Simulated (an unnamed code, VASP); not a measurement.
# KAsF6 (KAsF6 (R-3)) in two plane-wave programs, part 2 of 2

Wanted: the spread between two codes on one cell, functional and k mesh.  The structure shown is the end of the unnamed-code relaxation below.

VASP 6.6.1 and the unnamed code.

So far: Set-up; the unnamed code: relaxation, PBEsol; VASP: single point, PBEsol.

### 3. VASP: single point, PBEsol (continued)

Level of this step: PBEsol; plane waves and PAW (K_sv, As, F) (VASP).

Numbers of over 12 decimals in the logs are rounded to 6 here.

From OUTCAR (step 3):

```text
ion  position               nearest neighbor table
   1  0.500  0.500  0.500-
   2  0.000  0.000  0.000-   4 1.75   6 1.75   5 1.75   8 1.75   7 1.75   3 1.75
   3  0.278  0.924  0.224-   2 1.75
   4  0.224  0.278  0.924-   2 1.75
   5  0.076  0.776  0.722-   2 1.75
   6  0.776  0.722  0.076-   2 1.75
   7  0.722  0.076  0.776-   2 1.75
   8  0.924  0.224  0.278-   2 1.75

  LATTYP: Found a trigonal (rhomboedric) cell.
 ALAT       =     4.9356201722
 COS(alpha) =    -0.1421190882

 Subroutine GETGRP returns: Found  6 space group operations
 (whereof  6 operations were pure point group operations)

The static configuration has the point symmetry S_6 .

 Found     40 irreducible k-points:

   k-points           NKPTS =     40   k-points in BZ     NKDIM =     40   number of bands    NBANDS=     36

   dimension x,y,z NGX =    40 NGY =   40 NGZ =   40
   dimension x,y,z NGXF=    80 NGYF=   80 NGZF=   80

   ENCUT  =  520.0 eV  38.22 Ry    6.18 a.u.   9.18  9.18  9.18*2*pi/ulx,y,z

   NELECT =      56.0000    total number of electrons

 k-points in reciprocal lattice and weights: Automatic mesh
   0.00000000  0.00000000  0.00000000       0.005
   0.16666667  0.00000000  0.00000000       0.028
   0.33333333  0.00000000  0.00000000       0.028
   0.50000000 -0.00000000  0.00000000       0.014
   0.16666667  0.16666667  0.00000000       0.028
   0.33333333  0.16666667  0.00000000       0.028
  -0.33333333  0.00000000 -0.16666667       0.028
   0.50000000  0.16666667 -0.00000000       0.028
   0.50000000  0.00000000 -0.16666667       0.028
[...]
-0.33333333  0.50000000  0.33333333       0.028
   0.50000000  0.50000000  0.50000000       0.005

 average (electrostatic) potential at core
       1 -35.4033       2 -56.9102       3 -79.5126       4 -79.5126       5 -79.5126
       6 -79.5126       7 -79.5126       8 -79.5126

 E-fermi :  -2.8430

 k-point     1 :       0.0000    0.0000    0.0000
  band No.  band energies     occupation
    ...
     24      -3.6112      2.00000
     25      -3.6112      2.00000
     26      -3.3804      2.00000
     27      -3.3804      2.00000
     28      -2.9385      2.00000
     29       2.2977      0.00000
     30       6.9423      0.00000
     31       8.7555      0.00000
     32       8.7555      0.00000
     33       8.9740      0.00000
    ...

 k-point     2 :       0.1667    0.0000    0.0000
  band No.  band energies     occupation
    ...
     24      -3.7381      2.00000
     25      -3.6141      2.00000
     26      -3.3708      2.00000
     27      -3.3239      2.00000
     28      -2.9688      2.00000
     29       2.4828      0.00000
     30       6.9415      0.00000
     31       8.3358      0.00000
     32       8.5011      0.00000
     33       8.8870      0.00000
    ...

 k-point     3 :       0.3333    0.0000    0.0000
  band No.  band energies     occupation
    ...
     24      -3.9026      2.00000
     25      -3.6191      2.00000
     26      -3.3589      2.00000
     27      -3.2360      2.00000
     28      -3.0377      2.00000
     29       2.8648      0.00000
     30       6.8617      0.00000
     31       7.9292      0.00000
     32       8.4068      0.00000
     33       8.6919      0.00000
    ...

  Total        0.7426355      0.7426355      0.8473080      0.0000000     -0.0000000     -0.0000000
  in kB       10.2415440     10.2415440     11.6850630      0.0000003     -0.0000000     -0.0000000
  external PRESSURE =      10.7227170 kB  Pullay stress =       0.0000000 kB

  energy-cutoff  :      520.00
  volume of cell :      116.18
      direct lattice vectors                 reciprocal lattice vectors
     3.729773231  2.153385579  2.410823236     0.134056407  0.077397503  0.138265356
    -3.729773231  2.153385579  2.410823236    -0.134056407  0.077397503  0.138265356
     0.000000000 -4.306771158  2.410823236     0.000000000 -0.154795006  0.138265356

 POSITION                                       TOTAL-FORCE (eV/Angst)
 -----------------------------------------------------------------------------------
      0.00000     -0.00000      3.61623        -0.000000      0.000000      0.000000
      0.00000      0.00000      0.00000        -0.000000      0.000000      0.000000
     -2.41251      1.62386      3.43772         0.217269     -0.087213      0.168689
     -0.20005     -2.90123      3.43772        -0.033106      0.231767      0.168689
     -2.61256     -1.27736      3.79475         0.184163      0.144554     -0.168689
      0.20005      2.90123      3.79475         0.033106     -0.231767     -0.168689
      2.41251     -1.62386      3.79475        -0.217269      0.087213     -0.168689
      2.61256      1.27736      3.43772        -0.184163     -0.144554      0.168689
 -----------------------------------------------------------------------------------
    total drift:                                0.000000     -0.000000      0.000000

  FREE ENERGIE OF THE ION-ELECTRON SYSTEM (eV)
  ---------------------------------------------------
  free  energy   TOTEN  =       -37.4487395514 eV

  energy  without entropy=      -37.4487395514  energy(sigma->0) =      -37.44873955

 total charge
# of ion       s       p       d       tot
------------------------------------------
    1        1.948   5.571   0.012   7.531
    2        1.007   1.276   0.475   2.758
    3        1.746   4.348   0.000   6.094
    4        1.746   4.348   0.000   6.094
    5        1.746   4.348   0.000   6.094
    6        1.746   4.348   0.000   6.094
    7        1.746   4.348   0.000   6.094
    8        1.746   4.348   0.000   6.094
--------------------------------------------------
tot         13.433  32.933   0.487  46.853

[... 3 further parts left out ...]
```

The gap is read on the k-mesh alone, so it is an upper bound where the band edges lie off the mesh. The PAW data sets were made with PBE, which is usual practice but a small mismatch for other functionals.

### 4. Side by side

Known differences besides the PAW data sets themselves: fixed occupations in the unnamed code, narrow Gaussian smearing in VASP; the data sets hold 66 valence electrons in the unnamed code (default PAW (the set named soft_2) files) and 56 in VASP; the cutoff is 420 eV in the unnamed code and 520 eV in VASP; the unnamed code makes its cores anew for this functional, VASP keeps those of its PBE data sets; VASP leaves aspherical gradient terms in its spheres out (LASPH is not set), the unnamed code keeps them; the unnamed code's pressure holds a Pulay correction, VASP's none. Total energies have different zeros and are not compared.

Compared:

| quantity | unnamed code | VASP | difference |
| --- | --- | --- | --- |
| pressure (GPa) | 0.01 | 1.07 | -1.06 |
| gap on the k mesh (eV) | 5.306 | 5.236 | +0.070 |

Forces (eV/Å; atoms numbered as in POSCAR):

```csv
atom,"unnamed code x, y, z","VASP x, y, z"
K1,"0.000, 0.000, 0.000","0.000, 0.000, 0.000"
As2,"0.000, 0.000, 0.000","0.000, 0.000, 0.000"
F3,"-0.001, 0.001, 0.000","0.217, -0.087, 0.169"
F4,"0.000, -0.001, 0.000","-0.033, 0.232, 0.169"
F5,"-0.001, -0.001, 0.000","0.184, 0.145, -0.169"
F6,"0.000, 0.001, 0.000","0.033, -0.232, -0.169"
F7,"0.001, -0.001, 0.000","-0.217, 0.087, -0.169"
F8,"0.001, 0.001, 0.000","-0.184, -0.145, 0.169"
```

The forces differ by 145 meV/Å r.m.s., which is 100.4 % of the r.m.s. force of 0.14 eV/Å (both taken over all components).

### 5. What moves the difference

The difference is large enough to ask for its cause, so further runs change the set-up of one program at a time, as the table lists.

```
                                                                   run  r.m.s. force difference (meV/Å)
                                                              as above                              145
VASP with the data sets K_sv_GW, As_GW and F_GW and a cutoff of 790 eV                              101
      VASP with the data sets K_sv, As and F_h and a cutoff of 1240 eV                               89
```

### 6. Summary of results

| Quantity | Value |
| --- | --- |
| r.m.s. force difference (single point, PBEsol) | 145 meV/Å |
| difference in pressure (single point, PBEsol) | -1.1 GPa |
| difference in gap on the k mesh (single point, PBEsol) | 0.070 eV |

The r.m.s. force difference is 145 meV/Å (single point, PBEsol), beyond the 12 meV/Å picked in this series as the mark of a large difference. Also far apart in the single point, PBEsol pair: the difference in pressure, -1.1 GPa. For single point, PBEsol: VASP with the data sets K_sv, As and F_h and a cutoff of 1240 eV cuts the r.m.s. force difference from 145 to 89 meV/Å; whether that points to the cause isn't shown. How closely two codes agree says nothing of how well the functional describes the real material.

[Lines on the potential files, build, host, timing and source positions are cut from VASP's logs without a mark.]

[Logs are printed without paths, hosts, clocks, repeated set-up lines and the standing remarks that a program may print on its own settings, such as how far it seeks lower states.]

[Hosts, paths, dates, database ids (printed as entryN), source tags and the programs' standing remarks are cut or masked in the printed files.]
